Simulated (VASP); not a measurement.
# LaS: cell size against the level of theory, part 3 of 3

How close do the usual functionals, with and without dispersion, come to the cell of LaS? LASPH is on for some levels and off for others; the table marks which. The start is a cell from a database of measured crystal structures.

VASP 6.6.1, plane waves and PAW; the level of theory is named at each step.

Still holding for the runs below: This run has no spin polarisation. Its electron count is odd, so without a moment it is a metal by construction. The k-mesh is coarse for a metal.

So far. Step 4 (Relaxation with r2SCAN): It ends at 25.47 Å³/atom, +1.5 % from the start, with 0.00 GPa left. The conventional cell has a = 5.884 Å. Step 5 (Relaxation with r2SCAN + rVV10): It ends at 25.24 Å³/atom, +0.6 % from the start, with -0.02 GPa left. The conventional cell has a = 5.867 Å. Against plain r2SCAN, the dispersion term moves a by -0.3 %.

### 6. Relaxation with optB88-vdW

This step: optB88-vdW; plane waves and PAW (La, S) (VASP 6.6.1).

optB88-vdW pairs nonlocal correlation with a B88-type exchange refitted to the binding of molecular dimers.

The input, INCAR:

```
SYSTEM = LaS
PREC = Accurate
ENCUT = 520
EDIFF = 1E-06
NELM = 100
ISMEAR = -1
SIGMA = 0.05
LREAL = .FALSE.
ALGO = Normal
GGA = BO
AGGAC = 0
LUSE_VDW = .TRUE.
PARAM1 = 0.1833333333
PARAM2 = 0.22
LASPH = .TRUE.
NBANDS = 14
LORBIT = 11
LWAVE = .FALSE.
LCHARG = .FALSE.
KPAR = 2
IBRION = 2
NSW = 60
ISIF = 3
EDIFFG = -0.01
```

The input, POSCAR:

```
LaS
1.0
    0.0000000000      2.9270000000      2.9270000000
    2.9270000000      0.0000000000      2.9270000000
    2.9270000000      2.9270000000      0.0000000000
La S
1 1
Direct
    0.0000000000      0.0000000000      0.0000000000
    0.5000000000      0.5000000000      0.5000000000
```

The input, KPOINTS:

```
Automatic mesh
0
Gamma
8 8 8
0 0 0
```

PAW data sets: La and S (PBE family, release 64).

The run is started by

```console
> mpirun -np 2 vasp_std
```

What it wrote:

```text
[banner, memory and clock lines left out]
running    2 mpi-ranks, on    1 nodes
[...]
[... a notice as in an earlier step ...]

 [... a notice as in an earlier step ...]

 LDA part: xc-table for (Slater+PW92), standard interpolation
 POSCAR, INCAR and KPOINTS ok, starting setup
[...]
entering main loop
       N       E                     dE             d eps       ncg     rms          rms(c)
DAV:   1     0.149535708028E+03    0.14954E+03   -0.60950E+03   820   0.157E+03
DAV:   2     0.616312326345E+01   -0.14337E+03   -0.13538E+03  1092   0.229E+02
DAV:   3    -0.885702729803E+01   -0.15020E+02   -0.14670E+02  1208   0.113E+02
DAV:   4    -0.989288107257E+01   -0.10359E+01   -0.92104E+00  1468   0.208E+01
[...]
DAV:  12    -0.973300029195E+01    0.92320E-05   -0.13813E-04  1410   0.132E-01    0.137E-02
DAV:  13    -0.973299903824E+01    0.12537E-05   -0.65580E-06  1290   0.265E-02    0.768E-03
DAV:  14    -0.973299825958E+01    0.77866E-06   -0.95214E-07   910   0.117E-02
[...]
DAV:   8    -0.973327192996E+01    0.60412E-06   -0.51010E-07   904   0.112E-02
   2 F= -.97332719E+01 E0= -.97277336E+01  d E =-.273670E-03
 trial-energy change:   -0.000274  1 .order   -0.000403   -0.009383    0.008577
 step:   0.5116(harm=  0.5224)  dis= 0.00000  next Energy=    -9.735381 (dE=-0.238E-02)
[...]
N       E                     dE             d eps       ncg     rms          rms(c)
DAV:   1    -0.974933276737E+01   -0.16060E-01   -0.41520E-01  1088   0.604E+00    0.755E-01
DAV:   2    -0.973775606518E+01    0.11577E-01   -0.37347E-02  1326   0.256E+00    0.267E-01
DAV:   3    -0.973538774905E+01    0.23683E-02   -0.10391E-02  1372   0.836E-01    0.132E-01
DAV:   4    -0.973536778136E+01    0.19968E-04   -0.37124E-04  1406   0.171E-01    0.808E-02
DAV:   5    -0.973536743457E+01    0.34679E-06   -0.14887E-04  1350   0.924E-02    0.209E-02
DAV:   6    -0.973536413103E+01    0.33035E-05   -0.67824E-05  1416   0.888E-02    0.849E-03
DAV:   7    -0.973536257732E+01    0.15537E-05   -0.54883E-06  1210   0.211E-02    0.381E-03
DAV:   8    -0.973536245567E+01    0.12165E-06   -0.83330E-07   874   0.990E-03
   3 F= -.97353625E+01 E0= -.97298841E+01  d E =-.236420E-02
[...]
reached required accuracy - stopping structural energy minimisation
```

It took 2.1 min on 2 MPI ranks of Intel Xeon Platinum 8375C at 2.90GHz (Ice Lake), shared host; peak memory 0.79 GiB.

From OUTCAR (step 6):

```text
  Total        0.0015743      0.0015743      0.0015743     -0.0000000      0.0000000      0.0000000
  in kB        0.0496284      0.0496284      0.0496284     -0.0000000      0.0000000      0.0000000
  external PRESSURE =       0.0496284 kB  Pullay stress =       0.0000000 kB

 POSITION                                       TOTAL-FORCE (eV/Angst)
 -----------------------------------------------------------------------------------
      0.00000      0.00000      0.00000        -0.000000      0.000000      0.000000
      2.94001      2.94001      2.94001         0.000000     -0.000000     -0.000000
 -----------------------------------------------------------------------------------
    total drift:                               -0.000000     -0.000000     -0.000000

  FREE ENERGIE OF THE ION-ELECTRON SYSTEM (eV)
  ---------------------------------------------------
  free  energy   TOTEN  =        -9.7353624557 eV

  energy  without entropy=       -9.7244056975  energy(sigma->0) =       -9.72988408

[... 2 parts as in an earlier step ...]

[... 2 further parts left out ...]
[key lines of the parts left out:]
E-fermi :   8.7422
```

It ends at 25.41 Å³/atom, +1.3 % from the start, with 0.00 GPa left. The conventional cell has a = 5.880 Å.

### 7. Relaxation with BLYP + D3(BJ)

This step: BLYP with D3(BJ); plane waves and PAW (La, S) (VASP 6.6.1).

BLYP comes from molecular chemistry and underbinds dense solids. A dispersion term adds the long-range attraction that semilocal functionals lack. D3 with Becke-Johnson damping keeps a finite attraction at short range.

Changes to INCAR since step 6:

```diff
@@ -9,8 +9,12 @@
 ALGO = Normal
-GGA = BO
-AGGAC = 0
-LUSE_VDW = .TRUE.
-PARAM1 = 0.1833333333
-PARAM2 = 0.22
-LASPH = .TRUE.
+GGA = B5
+ALDAX = 1
+AGGAX = 1
+AGGAC = 1
+ALDAC = 0
+IVDW = 12
+VDW_S6 = 1
+VDW_S8 = 2.6996
+VDW_A1 = 0.4298
+VDW_A2 = 4.2359
 NBANDS = 14
```

POSCAR is that of step 6.

KPOINTS is that of step 6.

The run is started by

```console
> mpirun -np 2 vasp_std
```

What it wrote:

```text
[banner, memory and clock lines left out]
running    2 mpi-ranks, on    1 nodes
[...]
[... a notice as in an earlier step ...]

 LDA part: xc-table for (Slater(with rela. corr.)+VWN5), standard interpolation
 POSCAR, INCAR and KPOINTS ok, starting setup
[...]
entering main loop
       N       E                     dE             d eps       ncg     rms          rms(c)
DAV:   1     0.148639775503E+03    0.14864E+03   -0.60981E+03   820   0.157E+03
DAV:   2     0.387211216196E+01   -0.14477E+03   -0.13661E+03  1098   0.230E+02
DAV:   3    -0.111569470335E+02   -0.15029E+02   -0.14664E+02  1228   0.113E+02
DAV:   4    -0.121765758454E+02   -0.10196E+01   -0.88936E+00  1466   0.207E+01
[...]
DAV:  14    -0.119400578228E+02   -0.66955E-05   -0.84297E-05  1202   0.690E-02    0.115E-02
DAV:  15    -0.119400531048E+02    0.47180E-05   -0.24036E-05  1282   0.493E-02    0.576E-03
DAV:  16    -0.119400526294E+02    0.47538E-06   -0.24640E-06  1224   0.106E-02
   1 F= -.13881445E+02 E0= -.13875904E+02  d E =-.138814E+02
[...]
DAV:   7    -0.119003810061E+02    0.62080E-05   -0.48481E-05  1334   0.830E-02    0.648E-03
DAV:   8    -0.119003803104E+02    0.69569E-06   -0.37372E-06  1220   0.174E-02
   2 F= -.13881800E+02 E0= -.13876355E+02  d E =-.355609E-03
 trial-energy change:   -0.000356  1 .order   -0.000328   -0.005221    0.004565
 step:   0.5377(harm=  0.5335)  dis= 0.00000  next Energy=   -13.882853 (dE=-0.141E-02)
[...]
N       E                     dE             d eps       ncg     rms          rms(c)
DAV:   1    -0.119271815134E+02   -0.26801E-01   -0.20970E-01  1058   0.430E+00    0.549E-01
DAV:   2    -0.119212720471E+02    0.59095E-02   -0.22848E-02  1314   0.192E+00    0.186E-01
DAV:   3    -0.119201440298E+02    0.11280E-02   -0.39177E-03  1334   0.465E-01    0.775E-02
DAV:   4    -0.119201144460E+02    0.29584E-04   -0.15542E-04  1510   0.117E-01    0.677E-02
DAV:   5    -0.119201066302E+02    0.78157E-05   -0.61523E-05  1188   0.679E-02    0.118E-02
DAV:   6    -0.119201054492E+02    0.11810E-05   -0.31072E-05  1290   0.390E-02    0.611E-03
DAV:   7    -0.119201048365E+02    0.61272E-06   -0.93487E-06  1244   0.297E-02
   3 F= -.13882865E+02 E0= -.13877377E+02  d E =-.142087E-02
[...]
reached required accuracy - stopping structural energy minimisation
```

It took 37 s on 2 MPI ranks; peak memory 0.38 GiB.

From OUTCAR (step 7):

```text
 Edisp (eV)   -1.98142

 Edisp (eV)   -1.96276

  Total      -0.00061    -0.00061    -0.00061    -0.00000     0.00000    -0.00000
  in kB      -0.01958    -0.01958    -0.01958    -0.00000     0.00000    -0.00000
  external pressure =       -0.02 kB  Pullay stress =        0.00 kB

 POSITION                                       TOTAL-FORCE (eV/Angst)
 -----------------------------------------------------------------------------------
     -0.00000      0.00000      0.00000        -0.000000      0.000000      0.000000
      2.91680      2.91680      2.91680         0.000000     -0.000000     -0.000000
 -----------------------------------------------------------------------------------
    total drift:                                0.000000     -0.000000     -0.000000

  FREE ENERGIE OF THE ION-ELECTRON SYSTEM (eV)
  ---------------------------------------------------
  free  energy   TOTEN  =       -13.8828653839 eV

  energy  without entropy=      -13.8718878663  energy(sigma->0) =      -13.87737663

[... 2 parts as in an earlier step ...]

[... 2 further parts left out ...]
[key lines of the parts left out:]
E-fermi :   9.5758
```

It ends at 24.82 Å³/atom, -1.0 % from the start, with 0.00 GPa left. The conventional cell has a = 5.834 Å.

### 8. Relaxation with SCAN

This step: SCAN; plane waves and PAW (La, S) (VASP 6.6.1).

SCAN adds the kinetic-energy density; it is numerically more delicate than r2SCAN.

Changes to INCAR since step 7:

```diff
@@ -9,12 +9,4 @@
 ALGO = Normal
-GGA = B5
-ALDAX = 1
-AGGAX = 1
-AGGAC = 1
-ALDAC = 0
-IVDW = 12
-VDW_S6 = 1
-VDW_S8 = 2.6996
-VDW_A1 = 0.4298
-VDW_A2 = 4.2359
+METAGGA = SCAN
+LASPH = .TRUE.
 NBANDS = 14
```

POSCAR is that of step 7.

KPOINTS is that of step 7.

The run is started by

```console
> mpirun -np 2 vasp_std
```

What it wrote:

```text
[... set-up lines as in an earlier step ...]
 entering main loop
       N       E                     dE             d eps       ncg     rms          rms(c)
DAV:   1     0.102751691827E+03    0.10275E+03   -0.62693E+03   820   0.161E+03
DAV:   2    -0.467540610285E+02   -0.14951E+03   -0.14134E+03  1104   0.240E+02
DAV:   3    -0.619040045852E+02   -0.15150E+02   -0.14709E+02  1292   0.115E+02
DAV:   4    -0.625846857245E+02   -0.68068E+00   -0.61280E+00  1436   0.203E+01
[...]
DAV:  14    -0.576114957546E+02   -0.33976E-05   -0.19448E-05  1362   0.516E-02    0.143E-02
DAV:  15    -0.576115004155E+02   -0.46609E-05   -0.12406E-05  1548   0.558E-02    0.684E-03
DAV:  16    -0.576115008483E+02   -0.43277E-06   -0.85445E-07   838   0.109E-02
   1 F= -.57611501E+02 E0= -.57606422E+02  d E =-.576115E+02
[...]
N       E                     dE             d eps       ncg     rms          rms(c)
DAV:   1    -0.576303506127E+02   -0.18850E-01   -0.13761E+00  1194   0.104E+01    0.141E+00
[...]
DAV:  11    -0.576115578136E+02   -0.89779E-06   -0.37591E-06  1516   0.242E-02
   2 F= -.57611558E+02 E0= -.57606407E+02  d E =-.569653E-04
 trial-energy change:   -0.000057  1 .order   -0.000169   -0.007048    0.006709
 step:   0.5001(harm=  0.5123)  dis= 0.00000  next Energy=   -57.613249 (dE=-0.175E-02)
[...]
N       E                     dE             d eps       ncg     rms          rms(c)
DAV:   1    -0.576181613649E+02   -0.66044E-02   -0.33046E-01  1116   0.523E+00    0.694E-01
DAV:   2    -0.576133778698E+02    0.47835E-02   -0.26652E-02  1122   0.201E+00    0.265E-01
DAV:   3    -0.576126135218E+02    0.76435E-03   -0.10338E-02  1532   0.878E-01    0.158E-01
DAV:   4    -0.576130464378E+02   -0.43292E-03   -0.16281E-03  1436   0.316E-01    0.102E-01
DAV:   5    -0.576131728373E+02   -0.12640E-03   -0.31092E-04  1486   0.132E-01    0.116E-01
DAV:   6    -0.576132413229E+02   -0.68486E-04   -0.52879E-04  1246   0.294E-01    0.426E-02
DAV:   7    -0.576132387633E+02    0.25597E-05   -0.93883E-05  1398   0.143E-01    0.300E-02
DAV:   8    -0.576132378410E+02    0.92227E-06   -0.76614E-06  1312   0.251E-02
   3 F= -.57613238E+02 E0= -.57608124E+02  d E =-.173699E-02
[...]
reached required accuracy - stopping structural energy minimisation
```

Elapsed: 87 s, on 2 MPI ranks; peak memory 0.39 GiB; 2.9 min of CPU time.

Parts of OUTCAR (step 8):

```text
  Total        0.0092633      0.0092633      0.0092633     -0.0000000      0.0000000     -0.0000000
  in kB        0.2926070      0.2926070      0.2926070     -0.0000000      0.0000000     -0.0000000
  external PRESSURE =       0.2926070 kB  Pullay stress =       0.0000000 kB

 POSITION                                       TOTAL-FORCE (eV/Angst)
 -----------------------------------------------------------------------------------
      0.00000      0.00000      0.00000        -0.000000     -0.000000      0.000000
      2.93802      2.93802      2.93802         0.000000      0.000000     -0.000000
 -----------------------------------------------------------------------------------
    total drift:                               -0.000000     -0.000000     -0.000000

  FREE ENERGIE OF THE ION-ELECTRON SYSTEM (eV)
  ---------------------------------------------------
  free  energy   TOTEN  =       -57.6132378410 eV

  energy  without entropy=      -57.6030100816  energy(sigma->0) =      -57.60812396

[... 2 parts as in an earlier step ...]

[... 2 further parts left out ...]
[key lines of the parts left out:]
E-fermi :   9.0386
```

It ends at 25.36 Å³/atom, +1.1 % from the start, with 0.03 GPa left. The conventional cell has a = 5.876 Å.

### 9. Relaxation with rev-vdW-DF2

This step: rev-vdW-DF2; plane waves and PAW (La, S) (VASP 6.6.1).

rev-vdW-DF2 revises the exchange of vdW-DF2 for solids.

Changes to INCAR since step 8:

```diff
@@ -9,3 +9,8 @@
 ALGO = Normal
-METAGGA = SCAN
+GGA = MK
+AGGAC = 0
+LUSE_VDW = .TRUE.
+PARAM1 = 0.1234
+PARAM2 = 0.711357
+ZAB_VDW = -1.8867
 LASPH = .TRUE.
```

POSCAR is that of step 8.

KPOINTS is that of step 8.

The run is started by

```console
> mpirun -np 2 vasp_std
```

What it wrote:

```text
[... set-up lines as in an earlier step ...]
 entering main loop
       N       E                     dE             d eps       ncg     rms          rms(c)
DAV:   1     0.148631704861E+03    0.14863E+03   -0.60715E+03   820   0.157E+03
DAV:   2     0.554408184749E+01   -0.14309E+03   -0.13521E+03  1092   0.229E+02
DAV:   3    -0.943878995796E+01   -0.14983E+02   -0.14635E+02  1208   0.113E+02
DAV:   4    -0.104089468613E+02   -0.97016E+00   -0.86108E+00  1468   0.216E+01
[...]
DAV:  11    -0.102759342655E+02   -0.54199E-05   -0.17433E-04  1422   0.125E-01    0.225E-02
DAV:  12    -0.102759339935E+02    0.27197E-06   -0.16762E-05  1410   0.459E-02    0.123E-02
DAV:  13    -0.102759333409E+02    0.65259E-06   -0.17694E-06   974   0.110E-02
   1 F= -.10275933E+02 E0= -.10270568E+02  d E =-.102759E+02
[...]
N       E                     dE             d eps       ncg     rms          rms(c)
DAV:   1    -0.102769879197E+02   -0.10539E-02   -0.31796E-02  1088   0.168E+00    0.208E-01
DAV:   2    -0.102761197932E+02    0.86813E-03   -0.29228E-03  1376   0.726E-01    0.759E-02
DAV:   3    -0.102759293608E+02    0.19043E-03   -0.85735E-04  1372   0.249E-01    0.359E-02
DAV:   4    -0.102759302025E+02   -0.84173E-06   -0.31998E-05  1482   0.440E-02    0.219E-02
DAV:   5    -0.102759310804E+02   -0.87787E-06   -0.57958E-06  1256   0.203E-02
   2 F= -.10275931E+02 E0= -.10270580E+02  d E =0.226053E-05
 trial-energy change:    0.000002  1 .order   -0.000001   -0.000172    0.000170
 step:   0.5033(harm=  0.5033)  dis= 0.00000  next Energy=   -10.275977 (dE=-0.433E-04)
[...]
N       E                     dE             d eps       ncg     rms          rms(c)
DAV:   1    -0.102762328844E+02   -0.30268E-03   -0.78240E-03  1082   0.827E-01    0.102E-01
DAV:   2    -0.102760216899E+02    0.21119E-03   -0.75058E-04  1408   0.364E-01    0.372E-02
DAV:   3    -0.102759750425E+02    0.46647E-04   -0.20239E-04  1360   0.119E-01    0.175E-02
DAV:   4    -0.102759745356E+02    0.50685E-06   -0.72393E-06  1410   0.203E-02
   3 F= -.10275975E+02 E0= -.10270617E+02  d E =-.411947E-04
[...]
reached required accuracy - stopping structural energy minimisation
```

The job ended after 99 s (2 MPI ranks; peak memory 0.78 GiB; 3.3 min of CPU time).

Parts of OUTCAR (step 9):

```text
  Total        0.0058741      0.0058741      0.0058741      0.0000000      0.0000000      0.0000000
  in kB        0.1879844      0.1879844      0.1879844      0.0000000      0.0000000      0.0000000
  external PRESSURE =       0.1879844 kB  Pullay stress =       0.0000000 kB

 POSITION                                       TOTAL-FORCE (eV/Angst)
 -----------------------------------------------------------------------------------
      0.00000      0.00000      0.00000        -0.000000      0.000000      0.000000
      2.92527      2.92527      2.92527         0.000000     -0.000000     -0.000000
 -----------------------------------------------------------------------------------
    total drift:                                0.000000     -0.000000     -0.000000

  FREE ENERGIE OF THE ION-ELECTRON SYSTEM (eV)
  ---------------------------------------------------
  free  energy   TOTEN  =       -10.2759745356 eV

  energy  without entropy=      -10.2652585960  energy(sigma->0) =      -10.27061657

[... 2 parts as in an earlier step ...]

[... 2 further parts left out ...]
[key lines of the parts left out:]
E-fermi :   8.8570
```

It ends at 25.03 Å³/atom, -0.2 % from the start, with 0.02 GPa left. The conventional cell has a = 5.851 Å.

### 10. The cells as a table

This step: relaxed cells at several levels; plane waves and PAW (VASP 6.6.1).

Derived from the runs above.

Lengths are those of the conventional cell; cost is the wall time of each run, as given at its step, times its ranks, without the set-up around it; LASPH differs between rows, which moves results and costs too. Results by level, by row:

```tsv
level	volume (Å³/atom)	change from the start (%)	a (Å)	cost (core minutes)	LASPH
LDA	24.05	-4.1	5.773	0.767	off
PBEsol	24.45	-2.5	5.805	0.867	off
r2SCAN	25.47	1.5	5.884	2.73	on
r2SCAN + rVV10	25.24	0.6	5.867	6.17	on
optB88-vdW	25.41	1.3	5.88	4.3	on
BLYP + D3(BJ)	24.82	-1	5.834	1.23	off
SCAN	25.36	1.1	5.876	2.9	on
rev-vdW-DF2	25.03	-0.2	5.851	3.3	on
```

### 11. Outcome

```
volume, LDA            : 24.05 Å³/atom
volume, PBEsol         : 24.45 Å³/atom
volume, r2SCAN         : 25.47 Å³/atom
volume, r2SCAN + rVV10 : 25.24 Å³/atom
volume, optB88-vdW     : 25.41 Å³/atom
volume, BLYP + D3(BJ)  : 24.82 Å³/atom
volume, SCAN           : 25.36 Å³/atom
volume, rev-vdW-DF2    : 25.03 Å³/atom
```

What this shows: For LaS the levels give volumes between 24.05 Å³/atom (LDA) and 25.47 Å³/atom (r2SCAN), a spread of 5.9 %, while the cost of the finished runs spans a factor of 8.0. Within 1 % of experiment on every length: PBEsol, r2SCAN, r2SCAN + rVV10, optB88-vdW, BLYP + D3(BJ), SCAN and rev-vdW-DF2. The nearest, rev-vdW-DF2, took 3.8 times the core time of PBEsol and lowers the largest miss from 0.81 to 0.03 %. Thermal and zero-point expansion, often some tenths of a per cent in length, bear on this order: with the measured lengths lowered by an assumed 0.4 % the nearest becomes BLYP + D3(BJ). The costs hold the number of ionic steps as well as the price of the functional. The closing table has room for seven levels; SCAN stands in the table of levels alone. Adding rVV10 to r2SCAN changes the volume by -0.9 % (a by -0.3 %). Within 0.02 Å all end in space group Fm-3m; the runs can't lower the symmetry of the start. The k-sampling is coarse for a metal, so the Fermi level, pressures and the shape of the cell carry errors. LASPH is on for some levels and off for others, so differences between them are not the functional's alone. Each is a single relaxation on the plane waves of the start cell, so larger changes of volume carry a basis-set error that was not tested here.

Calculation against experiment:

| quantity | measured | LDA | PBEsol | r2SCAN | r2SCAN + rVV10 | optB88-vdW | BLYP + D3(BJ) | rev-vdW-DF2 |
| --- | --- | --- | --- | --- | --- | --- | --- | --- |
| lattice constant a (Å) | 5.852 | 5.773 (-1.3 %) | 5.805 (-0.8 %) | 5.884 (+0.5 %) | 5.867 (+0.3 %) | 5.880 (+0.5 %) | 5.834 (-0.3 %) | 5.851 (-0.0 %) |

Measured values from arxiv:cond-mat/0701778 (2007).

**Verdict.** For the lattice constant a, of the levels listed nearest comes rev-vdW-DF2 (-0.0 %, good agreement) and farthest LDA (-1.3 %, fair agreement). The grades are ours: good and fair within 0.7 and 1.5 % for the lattice constant a. Zero-point motion and thermal expansion are not in the computed lattice constants.

[Lines on the potential files, build, host, timing and source positions are cut from VASP's logs without a mark.]

[Logs are printed without paths, hosts, clocks, repeated set-up lines and the standing remarks that a program may print on its own settings, such as how far it seeks lower states.]

[Hosts, paths, dates, database ids (printed as entryN), source tags and the programs' standing remarks are cut or masked in the printed files.]

[A measured line is paired with the nearest computed mode of its activity, which favours agreement.]

[In band tables of VASP the shares of atoms and orbitals are scaled to a sum of 1 inside the atoms' spheres.]
